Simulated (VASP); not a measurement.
# TeAs (I4/mmm) in VASP: notebook, part 2 of 2

VASP 6.6.1. Earlier steps stand in the parts before.

## Step 3: Single point, r2SCAN (strain +0.1125 x Voigt [0, 1, 0, 0, 0, 0])

The input, POSCAR:

```
TeAs
1.0
    0.0000000000      3.3015295375      2.9676670000
    2.9676670000      0.0000000000      2.9676670000
    2.9676670000      3.3015295375      0.0000000000
Te As
1 1
Direct
    0.5000000000      0.5000000000      0.5000000000
    0.0000000000      0.0000000000      0.0000000000
```

The input, INCAR.step1:

```
SYSTEM = TeAs
ALGO = Normal
EDIFF = 1E-4
ENCUT = 520
GGA = PE
ISMEAR = 0
LASPH = .True.
LCHARG = .False.
LREAL = .False.
LWAVE = .True.
NBANDS = 12
NELM = 60
PREC = Accurate
SIGMA = 0.15
```

The input, INCAR.step2:

```
SYSTEM = TeAs
ALGO = Normal
EDIFF = 1E-6
ENCUT = 520
ISIF = 2
ISMEAR = 0
ISTART = 1
LASPH = .True.
LCHARG = .False.
LMIXTAU = .True.
LREAL = .False.
LWAVE = .False.
METAGGA = R2SCAN
NBANDS = 12
NELM = 60
PREC = Accurate
SIGMA = 0.15
```

The input, KPOINTS:

```
k-points
0
Gamma
  14 14 14
  0 0 0
```

Potentials or basis: VASP PAW PBE potentials, release 64 (Te, As).

Run with:

```sh
> cat potpaw_PBE.64/Te/POTCAR potpaw_PBE.64/As/POTCAR > POTCAR
> cp INCAR.step1 INCAR
> mpirun -np 1 vasp_std > vasp.out
> cp INCAR.step2 INCAR
> mpirun -np 1 vasp_std > vasp.out
```

OUTCAR:

```text
SYSTEM = TeAs
   EDIFF = 1E-6
   ENCUT = 520
   ISIF = 2
   ISMEAR = 0
   ISTART = 1
   LASPH = .True.
   LREAL = .False.
   METAGGA = R2SCAN
   NELM = 60
   PREC = Accurate

 ion  position               nearest neighbor table
   1  0.500  0.500  0.500-   2 2.97   2 2.97   2 2.97   2 2.97   2 3.30   2 3.30
   2  0.000  0.000  0.000-   1 2.97   1 2.97   1 2.97   1 2.97   1 3.30   1 3.30

  LATTYP: Found a body centered tetragonal cell.
 ALAT       =     4.1969149200
 C/A-ratio  =     1.5733125881

  Lattice vectors:

 A1 = (   0.0000000000,  -3.3015295375,   2.9676670000)
 A2 = (   0.0000000000,  -3.3015295375,  -2.9676670000)
 A3 = (   2.9676670000,   3.3015295375,   0.0000000000)

Analysis of symmetry for initial positions (statically):
=====================================================================
 Subroutine PRICEL returns:
 Original cell was already a primitive cell.

 Routine SETGRP: Setting up the symmetry group for a
 body centered tetragonal supercell.

 Subroutine GETGRP returns: Found 16 space group operations
 (whereof 16 operations were pure point group operations)
 out of a pool of 16 trial point group operations.

The static configuration has the point symmetry D_4h.

Analysis of symmetry for dynamics (positions and initial velocities):
=====================================================================
 Subroutine PRICEL returns:
 Original cell was already a primitive cell.

 Routine SETGRP: Setting up the symmetry group for a
 body centered tetragonal supercell.

 Subroutine GETGRP returns: Found 16 space group operations
 (whereof 16 operations were pure point group operations)
 out of a pool of 16 trial point group operations.

The dynamic configuration has the point symmetry D_4h.

 Subroutine INISYM returns: Found 16 space group operations
 (whereof 16 operations are pure point group operations),
 and found     1 'primitive' translations

----------------------------------------------------------------------------------------

                                     Primitive cell

  volume of cell :      58.1535
[... 120 lines left out ...]
 non-spin polarized calculation
 Gauss-broadening in eV      SIGMA  =   0.15
  energy-cutoff  :      520.00
  volume of cell :       58.15
 maximum number of plane-waves:      1584
 NGX is ok and might be reduce to    36
   NGX = 17   NGY = 15   NGZ = 17

 number of electron      10.9999999 magnetization

 Free energy of the ion-electron system (eV)
  ---------------------------------------------------
  ext. energy  EPLUGINS =         0.00000000
  ---------------------------------------------------
  free energy    TOTEN  =       -39.60545019 eV

  energy without entropy =      -39.59093537  energy(sigma->0) =      -39.59819278

 E-fermi :   4.9260     XC(G=0):  -9.7601

 val. band max:        4.9161946106   @ k =   0.2143   0.0000   0.1429
 cond. band min:       4.9303884662   @ k =  -0.4286   0.0000   0.0714
 fundamental gap:      0.0141938555
 Fermi energy:         4.9259851639

 k-point     1 :       0.0000    0.0000    0.0000
  band No.  band energies     occupation
      1      -9.0966      2.00000
      2      -2.5571      2.00000
      3       1.9800      2.00000
      4       1.9800      2.00000
      5       3.5607      2.00000
      6       5.5165      0.00000
      7       8.0792      0.00000
      8       8.0792      0.00000
      9      10.0384      0.00000
     10      11.0169      0.00000
     11      11.0169      0.00000
     12      11.0274      0.00000
[... 331 lines left out ...]
 k-point    24 :       0.2857    0.1429    0.0000
  band No.  band energies     occupation
      1      -8.2795      2.00000
      2      -4.3274      2.00000
      3       1.4175      2.00000
      4       2.6534      2.00000
      5       3.5833      2.00000
      6       4.8906      1.26111
      7       5.6330      0.00000
      8       7.8332      0.00000
      9       9.8195      0.00000
     10      12.4776      0.00000
     11      12.6299      0.00000
     12      13.4494      0.00000

 [... further k-points ...]

------------------------ aborting loop because EDIFF is reached ----------------------------------------

  FORCE on cell =-STRESS in cart. coord.  units (eV):
  Direction    XX          YY          ZZ          XY          YZ          ZX
  --------------------------------------------------------------------------------------
  -------------------------------------------------------------------------------------
  Total       -1.2942884     -3.3252406     -1.2942884      0.0000000     -0.0000000      0.0000000
  in kB      -35.6587520    -91.6132193    -35.6587520      0.0000000     -0.0000000      0.0000000
  external PRESSURE =     -54.3102411 kB  Pullay stress =       0.0000000 kB

 VOLUME and BASIS-vectors are now :
 -----------------------------------------------------------------------------
  energy-cutoff  :      520.00
  volume of cell :       58.15
      direct lattice vectors                 reciprocal lattice vectors
     0.000000000  3.301529537  2.967667000    -0.168482515  0.151444957  0.168482515
     2.967667000  0.000000000  2.967667000     0.168482515 -0.151444957  0.168482515
     2.967667000  3.301529537  0.000000000     0.168482515  0.151444957 -0.168482515

 POSITION                                       TOTAL-FORCE (eV/Angst)
 -----------------------------------------------------------------------------------
      2.96767      3.30153      2.96767        -0.000000      0.000000      0.000000
      0.00000      0.00000      0.00000         0.000000     -0.000000     -0.000000
 -----------------------------------------------------------------------------------
    total drift:                                0.000000      0.000000      0.000000

  FREE ENERGIE OF THE ION-ELECTRON SYSTEM (eV)
  ---------------------------------------------------
  free  energy   TOTEN  =       -39.6054501892 eV

  energy  without entropy=      -39.5909353693  energy(sigma->0) =      -39.59819278
```

OSZICAR.step1:

```text
N       E                     dE             d eps       ncg     rms          rms(c)
DAV:   1     0.292594722278E+02    0.29259E+02   -0.40705E+03  5856   0.706E+02
DAV:   2    -0.567146386062E+01   -0.34931E+02   -0.33338E+02  8188   0.110E+02
DAV:   3    -0.741977479326E+01   -0.17483E+01   -0.17273E+01  7412   0.240E+01
DAV:   4    -0.743931823345E+01   -0.19543E-01   -0.19538E-01  6864   0.308E+00
DAV:   5    -0.743966504628E+01   -0.34681E-03   -0.34681E-03  7272   0.426E-01    0.632E+00
DAV:   6    -0.743448583042E+01    0.51792E-02   -0.57390E-02  6584   0.825E-01    0.377E+00
DAV:   7    -0.743846592028E+01   -0.39801E-02   -0.11208E-02  6984   0.617E-01    0.928E-01
DAV:   8    -0.743886758437E+01   -0.40166E-03   -0.80247E-04  7096   0.151E-01    0.211E-01
DAV:   9    -0.743884879023E+01    0.18794E-04   -0.11370E-04  4012   0.595E-02
   1 F= -.74388488E+01 E0= -.74312471E+01  d E =-.152035E-01
```

It took 7.7 min on 1 thread of Intel Xeon 6975P-C (Granite Rapids), shared host; peak memory 0.34 GiB.

Results:

* Free energy: -39.6055 eV
* Pressure: -5.4 GPa

Caveat: the cell differs from its parent crystal (strain +0.1125 x Voigt [0, 1, 0, 0, 0, 0]); the PAW data sets were made with another functional, which shifts forces and pressure a little; spin-orbit coupling is left out, which moves the levels of the heavy elements.
